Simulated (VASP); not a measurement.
# Al24O35 (a cell with a defect) in VASP: single point with LDA

Aim: the single point of Al24O35 (a cell with a defect) with LDA.

Program: VASP 6.6.1. These are calculated values, not measurements. Logs are shortened: lines on timing, memory, paths and dates and some standing lists are left out, and cuts for length are marked.

**1. The cell of the first run**

The cell holds a defect, 59 atoms: a = 4.760 Å, b = 4.760 Å, c = 25.991 Å, α = 90.00°, β = 90.00°, γ = 60.00°.

**2. Single point, LDA**

INCAR reads:

```
SYSTEM = Al24O35
PREC     = Accurate       ! precision mode
ENCUT    = 520            ! plane-wave cutoff, eV
EDIFF    = 1E-7           ! SCF threshold, eV
ISMEAR   = 0              ! smearing method
SIGMA    = 0.01           ! smearing width, eV
LREAL    = Auto         
LASPH    = .True.         ! aspherical terms in the spheres
NELM     = 80             ! most SCF steps
ALGO     = Normal         ! electronic algorithm
ISIF     = 2              ! what is computed and relaxed
LWAVE    = .False.        ! write WAVECAR
LCHARG   = .True.         ! write CHGCAR
LELF     = .True.         ! ELF
LVHAR    = .True.       
NBANDS   = 176            ! bands
LUSENCCL = .False.
```

KPOINTS reads:

```
regular mesh
0
Gamma
  3 3 2
  0 0 0
```

POSCAR reads:

```
Al24O35
1.0
    2.3802500000     -4.1227139347      0.0000000000
   -2.3802500000     -4.1227139347      0.0000000000
    0.0000000000      0.0000000002    -25.9912000002
Al O
24 35
Direct
    0.0015407739      0.0041170463      0.8238991681
    0.3282758049      0.3310131466      0.6568236078
    0.6648439753      0.6647340445      0.4908356138
   -0.0007211204     -0.0007559205      0.3240860604
    0.3337673777      0.3337394417      0.1573066736
    0.6682546073      0.6682490487      0.9905202523
    0.0019326222      0.0018226914      0.9258310529
    0.3356535201      0.3383908618      0.7598430589
    0.6625496204      0.6651258928      0.5927674985
   -0.0015823821     -0.0015879406      0.4261464143
    0.3329272250      0.3328992889      0.2593599930
    0.6674225871      0.6673877871      0.0925806062
   -0.0158917383     -0.0035107856      0.6779046933
    0.3311146461      0.3311256055      0.5095249196
    0.6656597489      0.6656683192      0.3427480568
    0.0001523106      0.0001651043      0.1759709717
    0.3346485730      0.3346528922      0.0092010303
    0.6691305130      0.6688562241      0.8421428627
   -0.0021895575     -0.0024638463      0.5745238040
    0.3320137744      0.3320180937      0.4074656364
    0.6665015624      0.6665143561      0.2406956950
    0.0009983474      0.0010069178      0.0739186099
    0.3355410612      0.3355520206      0.9071417471
    0.6701774522      0.6825584050      0.7387619733
    0.9699907964      0.3584834895      0.5419376611
    0.3045658424      0.6931145691      0.3751100299
    0.6390681816      0.0275984850      0.2083333333
    0.9735520976      0.3621008243      0.0415566368
    0.3081831772      0.6966758702      0.8747290056
    0.0352650901      0.3268183529      0.7084157367
    0.3584394387      0.6644828701      0.5419107648
    0.6931367807     -0.0011467728      0.3751180145
    0.0276191626      0.3333640253      0.2083381912
    0.3621124390      0.6678632947      0.0415613066
    0.6964803789      0.0023128346      0.8747933662
    0.3398483138      0.6314015766      0.7082509300
    0.6643538320      0.9701862877      0.5418733005
   -0.0011966280      0.3045542276      0.3751053601
    0.3333026414      0.6390475040      0.2083284755
    0.6678134395      0.9735298860      0.0415486522
    0.0021837966      0.3082272280      0.8747559018
    0.3644639828      0.9758999971      0.7915345137
    0.6907666695      0.3022026839      0.6251321530
    0.0258912746      0.6372561487      0.4584980165
    0.3603617211      0.9718153776      0.2917223878
    0.6948512891      0.3063049456      0.1249442789
    0.0294105180      0.6407753921      0.9581686502
    0.9759215945      0.6698967520      0.7916808964
    0.3035812094     -0.0042446691      0.6254938787
    0.6372657635      0.3316060366      0.4584869700
    0.9718085876      0.6660479223      0.2917169644
    0.3063035516      0.0005414743      0.1249391374
    0.6408090840      0.3350411479      0.9581656799
    0.6709113358      0.3630854573      0.7911727880
   -0.0032300854      0.6907450722      0.6249857703
    0.3316255187      0.0258575826      0.4585009867
    0.6661251923      0.3603631151      0.2917275292
    0.0006187444      0.6948580791      0.1249497023
    0.3350606300      0.0294009031      0.9581796966
```

Potentials or basis: VASP PAW LDA potentials, release 64 (Al, O).

Started as:

```bash
> cat potpaw_LDA.64/Al/POTCAR potpaw_LDA.64/O/POTCAR > POTCAR
> mpirun -np 1 vasp_std > vasp.out
```

OUTCAR:

```text
SYSTEM = Al24O35
   PREC = Accurate
   ENCUT = 520
   EDIFF = 1E-7
   ISMEAR = 0
   LREAL = Auto
   LASPH = .True.
   NELM = 80
   ISIF = 2

 ion  position               nearest neighbor table
   1  0.002  0.004  0.824-  54 1.85  48 1.86  42 1.87  41 1.96  35 1.97  29 1.97   7 2.65  18 2.78
                            18 2.79  18 2.79   8 3.21   8 3.21   8 3.22
   2  0.328  0.331  0.657-  55 1.85  49 1.85  43 1.85  30 1.94  36 1.98   8 2.68  13 2.76  13 2.80
                            13 2.85   9 3.21   9 3.21   9 3.22
   3  0.665  0.665  0.491-  50 1.86  56 1.86  44 1.86  37 1.97  25 1.97  31 1.97   9 2.65  14 2.79
                            14 2.79  14 2.79  10 3.22  10 3.22  10 3.22
   4  0.999  0.999  0.324-  51 1.86  57 1.86  45 1.86  38 1.97  26 1.97  32 1.97  10 2.65  15 2.79
                            15 2.79  15 2.79  11 3.22  11 3.22  11 3.22
   5  0.334  0.334  0.157-  52 1.86  58 1.86  46 1.86  39 1.97  27 1.97  33 1.97  11 2.65  16 2.79
                            16 2.79  16 2.79  12 3.22  12 3.22  12 3.22
   6  0.668  0.668  0.991-  53 1.86  59 1.86  47 1.86  40 1.97  28 1.97  34 1.97  12 2.65  17 2.79
                            17 2.79  17 2.79   7 3.22   7 3.22   7 3.22
   7  0.002  0.002  0.926-  59 1.86  53 1.86  47 1.86  35 1.97  29 1.97  41 1.97   1 2.65  23 2.79
                            23 2.79  23 2.79   6 3.22   6 3.22   6 3.22
   8  0.336  0.338  0.760-  48 1.85  54 1.85  42 1.85  36 1.94  30 1.98   2 2.68  24 2.76  24 2.80
                            24 2.85   1 3.21   1 3.21   1 3.22
   9  0.663  0.665  0.593-  49 1.85  55 1.86  43 1.87  31 1.96  37 1.97  25 1.97   3 2.65  19 2.78
[... 64 lines left out ...]
  58  0.001  0.695  0.125-  12 1.86   5 1.86  16 1.97  22 1.97
  59  0.335  0.029  0.958-   7 1.86   6 1.86  17 1.97  23 1.97

  LATTYP: Found a hexagonal cell.
 ALAT       =     4.7605000000
 C/A-ratio  =     5.4597626300

  Lattice vectors:

 A1 = (   2.3802500000,   4.1227139347,   0.0000000000)
 A2 = (   2.3802500000,  -4.1227139347,   0.0000000000)
 A3 = (   0.0000000000,   0.0000000002, -25.9912000002)

Analysis of symmetry for initial positions (statically):
=====================================================================
 Subroutine PRICEL returns:
 Original cell was already a primitive cell.

 Routine SETGRP: Setting up the symmetry group for a
 hexagonal supercell.

 Subroutine GETGRP returns: Found  2 space group operations
 (whereof  1 operations were pure point group operations)
 out of a pool of 24 trial point group operations.

The static configuration has the point symmetry C_1 .
 The point group associated with its full space group is C_2 .

Analysis of symmetry for dynamics (positions and initial velocities):
=====================================================================
 Subroutine PRICEL returns:
 Original cell was already a primitive cell.

 Routine SETGRP: Setting up the symmetry group for a
 hexagonal supercell.

[... 215 lines left out ...]
   EMIN   =  10.00;   EMAX   =-10.00  energy-range for DOS
   EFERMI =   0.00;   METHOD = LEGACY
   ISMEAR =     0;   SIGMA  =   0.01  broadening in eV -4-tet -1-fermi 0-gaus
   EFERMI_NEDOS =   21; number of points for ismear=-14 and -15
   IALGO  =     38    algorithm
   IMIX   =      4    mixing-type and parameters
     AMIX     =   0.40;   BMIX     =  1.00
     AMIX_MAG =   1.60;   BMIX_MAG =  1.00
  volume/ion in A,a.u.               =       8.65        58.35
  Fermi-wavevector in a.u.,A,eV,Ry     =   1.343602  2.539039 24.562124  1.805265
  Thomas-Fermi vector in A             =   2.471662
   LORBIT       =      0    0 simple, 1 ext, 2 COOP (PROOUT), +10 PAW based schemes
   GGA     = CA    functional components
   LHFCALC =     F    Hartree Fock is set to
   AEXX    =    0.0000 exact exchange contribution
   IVDW    =     0    specifies the selected vdW correction
   LEPSILON=     F    determine dielectric tensor
   LRPA    =     F    only Hartree local field effects (RPA)
 non-spin polarized calculation
 Gauss-broadening in eV      SIGMA  =   0.01
  energy-cutoff  :      520.00
  volume of cell :      510.11
 maximum number of plane-waves:     13788
   NGX = 17   NGY = 17   NGZ = 97

 number of electron     281.9999957 magnetization

 Free energy of the ion-electron system (eV)
  ---------------------------------------------------
  ext. energy  EPLUGINS =         0.00000000
  ---------------------------------------------------
  free energy    TOTEN  =      -485.67800707 eV

  energy without entropy =     -485.67800707  energy(sigma->0) =     -485.67800707

 E-fermi :   8.4393     XC(G=0): -12.0913

 val. band max:        8.3429021190   @ k =   0.3333   0.0000   0.0000
 cond. band min:      11.9393547082   @ k =   0.0000   0.0000   0.5000
 fundamental gap:      3.5964525891
 Fermi energy:         8.4393129271

 k-point     1 :       0.0000    0.0000    0.0000
  band No.  band energies     occupation
      1     -13.2786      2.00000
      2     -13.1774      2.00000
      3     -13.0860      2.00000
      4     -12.8171      2.00000
      5     -12.7054      2.00000
      6     -12.2696      2.00000
[... 1237 lines left out ...]
    152      15.0325      0.00000
    153      15.0499      0.00000
 [bands above 153 left out]

------------------------ aborting loop because EDIFF is reached ----------------------------------------

  FORCE on cell =-STRESS in cart. coord.  units (eV):
  Direction    XX          YY          ZZ          XY          YZ          ZX
  --------------------------------------------------------------------------------------
  -------------------------------------------------------------------------------------
  Total      -13.6802395    -16.8466807    -16.4036438      0.0000000      1.0621514      0.0000000
  in kB      -42.9677073    -52.9130535    -51.5215372      0.0000000      3.3360682      0.0000000
  external PRESSURE =     -49.1340993 kB  Pullay stress =       0.0000000 kB

 VOLUME and BASIS-vectors are now :
 -----------------------------------------------------------------------------
  energy-cutoff  :      520.00
  volume of cell :      510.11
      direct lattice vectors                 reciprocal lattice vectors
     2.380250000 -4.122713935  0.000000000     0.210061968 -0.121279334 -0.000000000
    -2.380250000 -4.122713935  0.000000000    -0.210061968 -0.121279334 -0.000000000
     0.000000000  0.000000000-25.991200000     0.000000000 -0.000000000 -0.038474561

 POSITION                                       TOTAL-FORCE (eV/Angst)
 -----------------------------------------------------------------------------------
     -0.00613     -0.02333    -21.41413         0.003373     -0.003770      0.000125
     -0.00652     -2.71806    -17.07163        -0.004562     -0.001998     -0.048347
      0.00026     -5.48147    -12.75741        -0.000438      0.000279     -0.007858
      0.00008     -8.23934     -8.42339        -0.000009     -0.000409     -0.007085
      0.00007     -2.75194     -4.08859         0.000093      0.000377     -0.006587
      0.00001     -5.51002    -25.74481         0.000136      0.000163     -0.005877
[... 51 lines left out ...]
     -1.65246     -2.86725     -3.24759        -0.006100     -0.010668      0.003291
      0.72755     -1.50257    -24.90424        -0.006589     -0.007619      0.000898
 -----------------------------------------------------------------------------------
    total drift:                               -0.005514      0.000029     -0.000025

  FREE ENERGIE OF THE ION-ELECTRON SYSTEM (eV)
  ---------------------------------------------------
  free  energy   TOTEN  =      -485.6780070667 eV

  energy  without entropy=     -485.6780070667  energy(sigma->0) =     -485.67800707
```

Run time: 5.3 min. Hardware: 1 × NVIDIA H100 80GB with 1 thread of Intel Xeon Platinum 8481C at 2.70GHz (Sapphire Rapids), shared host; peak memory 1.7 GiB.

Results:

```
Free energy            : -485.6780 eV
Pressure               : -4.9 GPa
Largest force          : 0.059 eV/Å
Band gap on the k mesh : 3.60 eV
```

Forces in eV/Å, atoms in the order of the input:
```
Al   0.003 -0.004  0.000
Al  -0.005 -0.002 -0.048
Al   0.000  0.000 -0.008
Al   0.000  0.000 -0.007
Al   0.000  0.000 -0.007
Al   0.000  0.000 -0.006
Al   0.000  0.000  0.008
Al  -0.005  0.002  0.048
Al   0.003  0.004  0.000
Al   0.000  0.000  0.006
Al   0.000  0.000  0.007
Al   0.000  0.000  0.007
Al  -0.010 -0.002 -0.021
Al  -0.001  0.000  0.004
Al   0.000  0.000  0.007
Al   0.000  0.000  0.004
Al   0.000  0.001  0.007
Al   0.003  0.000  0.016
Al   0.003  0.000 -0.016
Al   0.000 -0.001 -0.007
Al   0.000  0.000 -0.004
Al   0.000  0.000 -0.007
Al  -0.001  0.000 -0.004
Al  -0.010  0.002  0.021
O   -0.013 -0.001  0.003
O   -0.013  0.002  0.000
O   -0.013  0.000  0.000
O   -0.013 -0.002  0.000
O   -0.013  0.001 -0.003
O    0.005 -0.059  0.006
O    0.008 -0.009  0.005
O    0.006 -0.010  0.001
O    0.007 -0.012  0.001
O    0.007 -0.014  0.000
O    0.006 -0.012 -0.001
O    0.005  0.059 -0.006
O    0.006  0.012  0.001
O    0.007  0.014  0.000
O    0.007  0.012 -0.001
O    0.006  0.010 -0.001
O    0.008  0.009 -0.005
O    0.016  0.003  0.000
O    0.016 -0.003  0.000
O    0.013 -0.004  0.000
O    0.012  0.001 -0.003
O    0.012 -0.001  0.003
O    0.013  0.004  0.000
O   -0.013  0.011 -0.001
O   -0.003  0.017  0.000
O   -0.007  0.008 -0.001
O   -0.006  0.011 -0.003
O   -0.006  0.011  0.003
O   -0.006  0.016  0.000
O   -0.003 -0.017  0.000
O   -0.013 -0.011  0.001
O   -0.006 -0.016  0.000
O   -0.006 -0.011 -0.003
O   -0.006 -0.011  0.003
O   -0.007 -0.008  0.001
```

Caveat: the k points lie up to 0.51 Å⁻¹ apart.
